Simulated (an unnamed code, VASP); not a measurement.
**MgB2: VASP beside the unnamed code**

One calculation is typed for both programs; each brings its own data sets. How far apart do they land? The cell is taken from a series of runs on this material, whose earlier steps may have relaxed, scaled, displaced or heated it; both programs get it as it stands.

Program: the unnamed code. Level of theory: plane waves, with VASP 6.6.1 beside it; PBE. Results are calculated unless marked as measured.

## 1. Set-up

It takes space group P6/mmm (No. 191, hexagonal). Conventional cell: a = 3.073 Å, b = 3.073 Å, c = 3.532 Å, α = 90.00°, β = 90.00°, γ = 120.00°. Nearest to Mg lie 12 B at 2.50 Å. Nearest to B lie 3 B at 1.77 Å and 6 Mg at 2.50 Å. Farther neighbours are not listed.

As a file:

```cif
data_structure
_symmetry_space_group_name_H-M 'P6/mmm'
_symmetry_Int_Tables_number 191
_cell_length_a 3.0729
_cell_length_b 3.0729
_cell_length_c 3.5320
_cell_angle_alpha 90.000
_cell_angle_beta 90.000
_cell_angle_gamma 120.000
_cell_volume 28.88
loop_
_atom_site_label
_atom_site_type_symbol
_atom_site_symmetry_multiplicity
_atom_site_Wyckoff_symbol
_atom_site_fract_x
_atom_site_fract_y
_atom_site_fract_z
_atom_site_occupancy
Mg1 Mg 1 a 0.00000 0.00000 0.00000 1
B1 B 2 d 0.33333 0.66667 0.50000 1
```

## 2. VASP: relaxation of cell and atoms, PBE

The relaxed volume is the usual yardstick between codes: in a stiff, nearly cubic crystal its relative difference is about their pressure difference at one cell divided by the bulk modulus.

Lines of VASP's logs that name or quote its potential files are left out.

The input, INCAR:

```
SYSTEM = MgB2
  PREC = Accurate
  ENCUT = 600
  EDIFF = 1E-6
  ISMEAR = 1
  SIGMA = 0.15
  LREAL = .False.
  LASPH = .True.
  NELM = 60
  ALGO = Normal
  ISIF = 3
  LWAVE = .False.
  LCHARG = .False.
  GGA = PE
  IBRION = 2
  NSW = 80
  EDIFFG = -0.001
```

The input, POSCAR:

```
MgB2
1.0
    3.0728984938      0.0000000000      0.0000000000
   -1.5364492469      2.6612081589      0.0000000000
    0.0000000000      0.0000000000      3.5320018787
Mg B
1 2
Direct
    0.0000000000      0.0000000000      0.0000000000
    0.3333333333      0.6666666667      0.5000000000
    0.6666666667      0.3333333333      0.5000000000
```

The input, KPOINTS:

```
Automatic mesh
0
Gamma
  15 15 12
  0 0 0
```

Potentials, in the order of the species: Mg and B (PBE family, release 64).

On the command line:

```
$ mpirun -np 1 vasp_std > vasp.out
```

Numbers of over 12 decimals in the logs are rounded to 6 here.

Output:

```text
[banner, memory and clock lines left out]
POSCAR found type information on POSCAR MgB
 POSCAR found :  2 types and       3 ions
 LDA part: xc-table for (Slater+PW92), standard interpolation
 POSCAR, INCAR and KPOINTS ok, starting setup
 FFT: planning ... GRIDC
 FFT: planning ... GRID_SOFT
 FFT: planning ... GRID
 WAVECAR not read
 entering main loop
N       E                     dE             d eps       ncg     rms          rms(c)
DAV:   1     0.847959968217E+01    0.84796E+01   -0.42834E+03  3208   0.949E+02
DAV:   2    -0.166822001779E+02   -0.25162E+02   -0.23995E+02  4312   0.119E+02
DAV:   3    -0.170459069157E+02   -0.36371E+00   -0.36260E+00  3984   0.170E+01
DAV:   4    -0.170465553994E+02   -0.64848E-03   -0.64844E-03  4552   0.626E-01
DAV:   5    -0.170465562896E+02   -0.89011E-06   -0.89010E-06  4112   0.155E-02    0.530E+00
DAV:   6    -0.155755576081E+02    0.14710E+01   -0.24782E+00  3408   0.865E+00    0.251E+00
DAV:   7    -0.153305675281E+02    0.24499E+00   -0.11899E+00  3728   0.588E+00    0.762E-01
DAV:   8    -0.153314630466E+02   -0.89552E-03   -0.80344E-02  3312   0.194E+00    0.327E-01
DAV:   9    -0.153253670577E+02    0.60960E-02   -0.19970E-02  3432   0.778E-01    0.520E-02
DAV:  10    -0.153253543612E+02    0.12696E-04   -0.78820E-04  4504   0.195E-01    0.217E-02
DAV:  11    -0.153253438430E+02    0.10518E-04   -0.72929E-05  3480   0.552E-02    0.301E-03
DAV:  12    -0.153253434656E+02    0.37744E-06   -0.36567E-06  3672   0.123E-02
   1 F= -.15325343E+02 E0= -.15325198E+02  d E =-.153253E+02
[...]
2 F= -.15325392E+02 E0= -.15325242E+02  d E =-.485061E-04
[...]
3 F= -.15325395E+02 E0= -.15325246E+02  d E =-.514482E-04
       N       E                     dE             d eps       ncg     rms          rms(c)
DAV:   1    -0.153254020097E+02   -0.68274E-05   -0.11950E-04  4320   0.848E-02    0.639E-03
DAV:   2    -0.153253996088E+02    0.24009E-05   -0.53935E-06  4168   0.149E-02    0.242E-03
DAV:   3    -0.153253992285E+02    0.38032E-06   -0.13270E-06  2344   0.643E-03
   4 F= -.15325399E+02 E0= -.15325238E+02  d E =-.431474E-05
[... lines that VASP prints between these steps are left out, but for these:]
 reached required accuracy - stopping structural energy minimisation
```

Parts of OUTCAR (step 2):

```text
 ion  position               nearest neighbor table
   1  0.000  0.000  0.000-   2 2.50   3 2.50   2 2.50   3 2.50   3 2.50   3 2.50   2 2.50   2 2.50
                             3 2.50   3 2.50   2 2.50   2 2.50
   2  0.333  0.667  0.500-   3 1.77   3 1.77   3 1.77   1 2.50   1 2.50   1 2.50   1 2.50   1 2.50
                             1 2.50
   3  0.667  0.333  0.500-   2 1.77   2 1.77   2 1.77   1 2.50   1 2.50   1 2.50   1 2.50   1 2.50
                             1 2.50

----------------------------------------------------------------------------------------

  volume of cell :      28.8834

  direct lattice vectors                    reciprocal lattice vectors
     3.072898494  0.000000000  0.000000000     0.325425653  0.187884589  0.000000000
    -1.536449247  2.661208159  0.000000000     0.000000000  0.375769177  0.000000000
     0.000000000  0.000000000  3.532001879     0.000000000  0.000000000  0.283125557

 Following reciprocal coordinates:
            Coordinates               Weight
  0.000000  0.000000  0.000000      1.000000
  0.066667  0.000000  0.000000      6.000000
  0.133333 -0.000000  0.000000      6.000000
  0.200000 -0.000000  0.000000      6.000000
  0.266667 -0.000000  0.000000      6.000000
  0.333333 -0.000000  0.000000      6.000000
  0.400000  0.000000  0.000000      6.000000
  0.466667 -0.000000  0.000000      6.000000
  0.066667  0.066667  0.000000      6.000000
  0.133333  0.066667  0.000000     12.000000
  0.200000  0.066667  0.000000     12.000000
  0.266667  0.066667  0.000000     12.000000
  0.333333  0.066667  0.000000     12.000000
  0.400000  0.066667  0.000000     12.000000
  0.466667  0.066667  0.000000      6.000000
  0.133333  0.133333  0.000000      6.000000
  0.200000  0.133333  0.000000     12.000000
  0.266667  0.133333  0.000000     12.000000
  0.333333  0.133333  0.000000     12.000000
  0.400000  0.133333  0.000000     12.000000
[...]
5       7.1798     -0.00000
      6      11.4139      0.00000
      7      12.9763      0.00000
      8      14.1954      0.00000

 k-point     4 :       0.2000   -0.0000    0.0000
  band No.  band energies     occupation
      1      -6.4512      2.00000
      2       2.9847      2.00000
      3       2.9853      2.00000
      4       4.5170      2.00000
      5       7.5350     -0.00000
      6      11.0279      0.00000
      7      13.1434      0.00000
      8      14.2819      0.00000

 k-point     5 :       0.2667   -0.0000    0.0000
  band No.  band energies     occupation
      1      -5.9153      2.00000
      2       1.5953      2.00000
      3       3.4992      2.00000
      4       4.0106      2.00000
      5       8.0063     -0.00000
      6      10.6477      0.00000
      7      11.8397      0.00000
      8      14.5643      0.00000

 k-point     6 :       0.3333   -0.0000    0.0000
  band No.  band energies     occupation
      1      -5.2344      2.00000
      2       0.2236      2.00000
      3       3.6001      2.00000
      4       4.1320      2.00000
      5       8.5418      0.00000
      6      10.3773      0.00000
      7      10.5211      0.00000
      8      13.9802      0.00000

 [... further k-points ...]

------------------------ aborting loop because EDIFF is reached ----------------------------------------

  FORCE on cell =-STRESS in cart. coord.  units (eV):
  Direction    XX          YY          ZZ          XY          YZ          ZX
  --------------------------------------------------------------------------------------
  augment     0.32210     0.32210     0.35057    -0.00000    -0.00000     0.00000
  -------------------------------------------------------------------------------------
  Total        0.0025065      0.0025065     -0.0028336     -0.0000000     -0.0000000      0.0000000
  in kB        0.1393145      0.1393145     -0.1574938     -0.0000000     -0.0000000      0.0000000
  external PRESSURE =       0.0403784 kB  Pullay stress =       0.0000000 kB

 VOLUME and BASIS-vectors are now :
 -----------------------------------------------------------------------------
  energy-cutoff  :      600.00
  volume of cell :       28.83
      direct lattice vectors                 reciprocal lattice vectors
     3.071563854 -0.000000000  0.000000000     0.325567056  0.187966227  0.000000000
    -1.535781927  2.660052327 -0.000000000     0.000000000  0.375932454  0.000000000
     0.000000000 -0.000000000  3.528024742    -0.000000000  0.000000000  0.283444724

 POSITION                                       TOTAL-FORCE (eV/Angst)
 -----------------------------------------------------------------------------------
      1.53578      2.66005      3.52802         0.000000      0.000000     -0.000000
     -0.00000      1.77337      1.76401         0.000000     -0.000000      0.000000
      1.53578      0.88668      1.76401        -0.000000      0.000000     -0.000000
 -----------------------------------------------------------------------------------
    total drift:                                0.000000     -0.000000     -0.000000

  FREE ENERGIE OF THE ION-ELECTRON SYSTEM (eV)
  ---------------------------------------------------
  free  energy   TOTEN  =       -15.3253992285 eV

  energy  without entropy=      -15.3249162072  energy(sigma->0) =      -15.32523822

 reached required accuracy - stopping structural energy minimisation

[... 18 further parts left out ...]
```

## 3. The unnamed code: relaxation of cell and atoms, PBE

The unnamed code runs on its default PAW (the set named soft_2) files.

The same cell, functional, mesh and smearing now go to the unnamed code, which takes its cutoff from its data sets.

The input, input.yaml:

```yaml
crystal:
  lattice:
    - [3.0728984938, 0.0, 0.0]
    - [-1.5364492469, 2.6612081589, 0.0]
    - [0.0, 0.0, 3.5320018787]
  atoms:
    - { symbol: Mg, position: [0.0, 0.0, 0.0] }
    - { symbol: B, position: [0.3333333333, 0.6666666667, 0.5] }
    - { symbol: B, position: [0.6666666667, 0.3333333333, 0.5] }
kpoints:
  mp_grid: { grid: [15, 15, 12] }
hamiltonian:
  xc: pbe
scf:
  occupations: { method: methfessel_paxton, width: 0.15 }
output:
  forces: true
  stress: true
  eigenvalues: true
relax:
  adjacent_minimum: "off"
  f_tol: 0.001
  max_steps: 60
  cell: { stress_tol: 0.01 }
```

On the command line:

```
$ dft run input.yaml --threads 4 --pin off --max-ram 7168MiB --backend cpu --events-out ev --progress --plain --runs-dir out
```

Output:

```text
Engine: dft, aarch64-unknown-linux-gnu
Pseudopotentials: kind: paw
Pseudopotential: Mg, paw, valence charge 10, recommended cutoff 420 eV (normal), Mg.paw
Pseudopotential: B, paw, valence charge 3, recommended cutoff 420 eV (normal), B.paw
Functional definition: PBE
  parameter kappa = 0.804
  parameter beta = 0.066725
  exchange = pbe_x(kappa = kappa, mu = beta*pi^2/3)
  correlation = pbe_c(beta = beta)
Crystal: 3 atoms, lattice volume = 28.883 Å³
Basis set: ecut = 420 eV, 563 PW (Γ), exchange–correlation on 48×48×48 points (8 copies of the dense FFT grid, shifted against one another)
Bands: 12, of which v1, the nominal top of the filled ones, is band 8 counted from 1 (7 counted from 0)
Symmetry: 24 space group operations
Space group: P6/mmm (ITA 191), of the structure as read, at distance tolerance 3.1e-5 Å
k-points: 189 of 2700
Non-local potential: Mg, projectors of the file, l = 0: 3, l = 1: 2, l = 2: 1
Non-local potential: B, projectors of the file, l = 0: 2, l = 1: 2, l = 2: 1
PAW form: soft (Blöchl's): semilocal exchange-correlation on the pseudo side does not see the compensation charge
PAW one-centre angular grid: Mg, 110 points (default); XC on 64 Gauss nodes
PAW one-centre angular grid: B, 110 points (default); XC on 64 Gauss nodes
Initial density: superposition of atomic densities (neutral atoms: chi_scale 0, normalization atom), corrected by the library's trained network
Initial wavefunctions: pseudopotential atomic-orbital guess
Functional: x = pbe(κ = 0.804, μ = 0.219515), c = pbe(β = 0.066725)
SCF iter   1: F=—  HF=-2236.021966 eV  |F-HF|=—  |Δ(HF+E_count)|=         —  Δρ=9.84e-4  dr2=1.29e-4  ethr=1.77e-3  ⟨swp⟩=5.0  Hψ=11913  notcnv=0
preconditioner: auto → none  [metal: Δε(μ)=0.005 eV  Ē_g=11.185 eV  σ=0.150 eV  W_gap=0.03  n_scr=8 (ndim 8)  ℏωp=19.5 eV  f_vac=0.000  D(μ)=0.77/eV (n_scr^D=2)  sad-step TF]
SCF iter   2: F=—  HF=-2236.022792 eV  |F-HF|=—  |Δ(HF+E_count)|=   8.26e-4  S|Δr|=    0.00e0  Δρ=5.93e-4  dr2=6.10e-5  ethr=8.09e-7  ⟨swp⟩=2.8  Hψ=5723  notcnv=0
SCF iter   3: F=—  HF=-2236.022851 eV  |F-HF|=—  |Δ(HF+E_count)|=   5.89e-5  S|Δr|=    0.00e0  Δρ=2.00e-4  dr2=6.17e-6  ethr=3.81e-7  ⟨swp⟩=2.0  Hψ=3572  notcnv=0
SCF iter   4: F=—  HF=-2236.022852 eV  |F-HF|=—  |Δ(HF+E_count)|=   3.21e-7  S|Δr|=    0.00e0  Δρ=8.19e-5  dr2=7.45e-7  ethr=3.86e-8  ⟨swp⟩=2.8  Hψ=3792  notcnv=0
SCF iter   5: F=—  HF=-2236.022852 eV  |F-HF|=—  |Δ(HF+E_count)|=   9.97e-8  S|Δr|=    0.00e0  Δρ=3.74e-5  dr2=1.41e-7  ethr=4.66e-9  ⟨swp⟩=2.0  Hψ=3624  notcnv=0
SCF iter   6: F=-2236.022852 eV  HF=-2236.022852 eV  |F-HF|=2.51e-8  |Δ(HF+E_count)|=   1.01e-7  S|Δr|=    0.00e0  Δρ=1.09e-5  dr2=1.57e-8  ethr=6.25e-10  ⟨swp⟩=5.0  Hψ=10176  notcnv=0
SCF 1 converged in 6 iterations: F = -2236.022852 eV  dr2 = 1.57e-8
  greatest PAW one-centre occupation: 1.000 electrons in one spin orbital (limit 2), on the Mg atom at site 0 (counted from 0), in its partial waves of l = 0
relax step   1: F+E_penalty+E_count = -2236.02285151 eV  Δ(F+E_penalty+E_count) = +0.000e0 eV  max|allowed force component| = 1.850e-17 eV/Å  Δτ_max = 0.0000 Å  P = -0.009 GPa  Ω = 28.883 Å³  (6 SCF iters, dr2 threshold 1.00e-7 eV, accepted)
[...]
relax step   2: F+E_penalty+E_count = -2236.02285237 eV  Δ(F+E_penalty+E_count) = -8.642e-7 eV  max|allowed force component| = 4.132e-16 eV/Å  Δτ_max = 0.0000 Å  P = -0.005 GPa  Ω = 28.885 Å³  energy of the carried Pulay correction = -7.129e-7 eV  (2 SCF iters, dr2 threshold 5.68e-9 eV, accepted)
[...]
relax step   3: F+E_penalty+E_count = -2236.02285518 eV  Δ(F+E_penalty+E_count) = -2.805e-6 eV  max|allowed force component| = 3.855e-16 eV/Å  Δτ_max = 0.0000 Å  P = -0.005 GPa  Ω = 28.885 Å³  stress off target by 6.35e-3 GPa  SCF on the basis re-selected at this cell (its energy is not comparable with the rows above)  (5 SCF iters)
basis re-selected at this cell: Δ(F+E_penalty+E_count) = -2.805e-6 eV, ΔP = -0.000 GPa vs the last step (what re-selecting the basis moved, of the pressure what is left beyond the Pulay correction that the steps carried, after the strain that the cell walked since its last selection, with what the two solves' SCF thresholds leave and, on support functions, any second-order correction that the steps lacked; it is no m [...]
SCF converged after 5 iterations
Stability not checked: this state was not tested for a lower state beside it, because cold or Methfessel-Paxton smearing, or corrected tetrahedra, fill the levels in a way that the test cannot read (fill_not_monotonic; see scf.lower_state_search)
Free energy (F): -2236.022855 eV
Harris-Foulkes:  -2236.022855 eV  (|F-HF|=1.36e-12)
Internal energy: -2236.022455 eV  (E = F + TS)
E sigma→0 (E₀):  -2236.022755 eV
Entropy (-TS):   -0.000400 eV (-0.133 meV/atom)
Fermi energy:    9.280382 eV
--- Per-component energies (eV) ---
  E_band       = -292.787600
  E_kinetic    = 174.029841
  E_local      = -1518.930720  (includes V_loc(G=0)·N_el)
  E_nonlocal   = 118.103876
  E_hartree    = 540.576202
  E_xc         = -94.225917
  E_vxc        = -115.013408  (∫ρ·V_xc dr)
  E_paw        = -448.991339  (= ΣΔE_a)
  E_vpaw       = -32.129595  (= ΣTr[D̂ρ^β])
  E_aug_tail   = -0.000012  (compensation charges beyond the density's cutoff)
  E_ewald      = -1006.584386
  E_smearing   = -0.000400  (= −TS)
  E_closure    = -0.000000  (closes the sum)
  Σ components = -2236.022855   (vs F -2236.022855, Δ=0.00e0)
--- Forces (eV/Å), atoms counted from 1 ---
  atom   1  Mg     0.00000000     0.00000000     0.00000000
  atom   2  B      0.00000000    -0.00000000    -0.00000000
  atom   3  B      0.00000000     0.00000000     0.00000000
  max |Σ_I F_I| component: 9.25e-18 eV/Å
--- Stress (GPa, compression-positive) ---
       -0.006347       0.000000       0.000000
        0.000000      -0.006347       0.000000
        0.000000       0.000000      -0.000985
  P = ⅓ Tr σ = -0.0046 GPa (-0.046 kbar)
--- Band table (eV; the first three rows and the last of 189) ---
  k-point 0: bands = [... 4 lower, -3.1604, 6.2821, 9.6813, 9.6813, 10.8498, 15.6784, 15.6784, 17.5185]
  k-point 1: bands = [... 4 lower, -3.1007, 5.7996, 9.7039, 9.7039, 11.4722, 15.6978, 15.6978, 17.5058]
  k-point 2: bands = [... 4 lower, -2.9262, 4.7932, 9.7671, 9.7671, 12.8966, 15.7523, 15.7523, 17.4715]
  k-point 188: bands = [... 4 lower, 2.9083, 2.9083, 4.0957, 7.2981, 7.2981, 12.8804, 21.0016, 21.2894]
--- Relaxed structure (2 steps of the walk, 2 accepted, 1 SCFs on fresh bases) ---
  F+E_penalty+E_count = -2236.02285518 eV   max|allowed force component| = 3.855e-16 eV/Å   (the final SCF, on the basis selected at the relaxed cell)
  cell:  # Å, volume = 28.8848 Å³
    - [3.072641, 0.0, 0.0]
    - [-1.536320, 2.660985, 0.0]
    - [0.0, 0.0, 3.532770]
  atoms:
    - { symbol: Mg, position: [0, 0, 0.0] }
    - { symbol: B, position: [0.333333, 0.666667, 0.5] }
    - { symbol: B, position: [0.666667, 0.333333, 0.5] }
```

Wall time 5.9 s (4 threads of Arm Neoverse N1, shared host); peak memory 0.36 GiB.

Reading the cycles: dr2 is the Hartree energy of the density residual (eV), the measure of convergence; HF is the Harris–Foulkes estimate of the energy, which meets the free energy F at convergence.

## 4. Differences

Known differences besides the potentials themselves: the data sets hold 16 valence electrons in the unnamed code (on its default PAW (the set named soft_2) files) and 8 in VASP; the cutoff is 420 eV in the unnamed code and 600 eV in VASP; the unnamed code adds a Pulay correction to the stress that steers its cell, VASP none. Total energies have different zeros and are not compared.

Both answers:

```
                                         quantity  unnamed  VASP  difference
                                      volume (Å³)   28.88  28.83     +0.20 %
edge a after relaxation, in the typed setting (Å)   3.073  3.072     +0.03 %
edge c after relaxation, in the typed setting (Å)   3.533  3.528     +0.14 %
```

## 5. Results

```json
{
  "difference in volume (relaxation of cell and atoms, PBE)": "0.20 %"
}
```

What this shows: The difference in volume is 0.20 % (relaxation of cell and atoms, PBE), within the 1.2 % picked in this series as the mark of a large difference, as far as the stopping tolerances let one tell. The data sets hold unlike numbers of valence electrons (16 in the unnamed code and 8 in VASP), so part of the differences may come from the potentials. How closely two codes agree says nothing of how well the functional describes the real material.

[Lines on the potential files, build, host, timing and source positions are cut from VASP's logs without a mark.]

[Logs are printed without paths, hosts, clocks, repeated set-up lines and the standing remarks that a program may print on its own settings, such as how far it seeks lower states.]

[Hosts, paths, dates, database ids (printed as entryN), source tags and the programs' standing remarks are cut or masked in the printed files.]

[VASP runs that did not converge can be left out without a line of their own.]
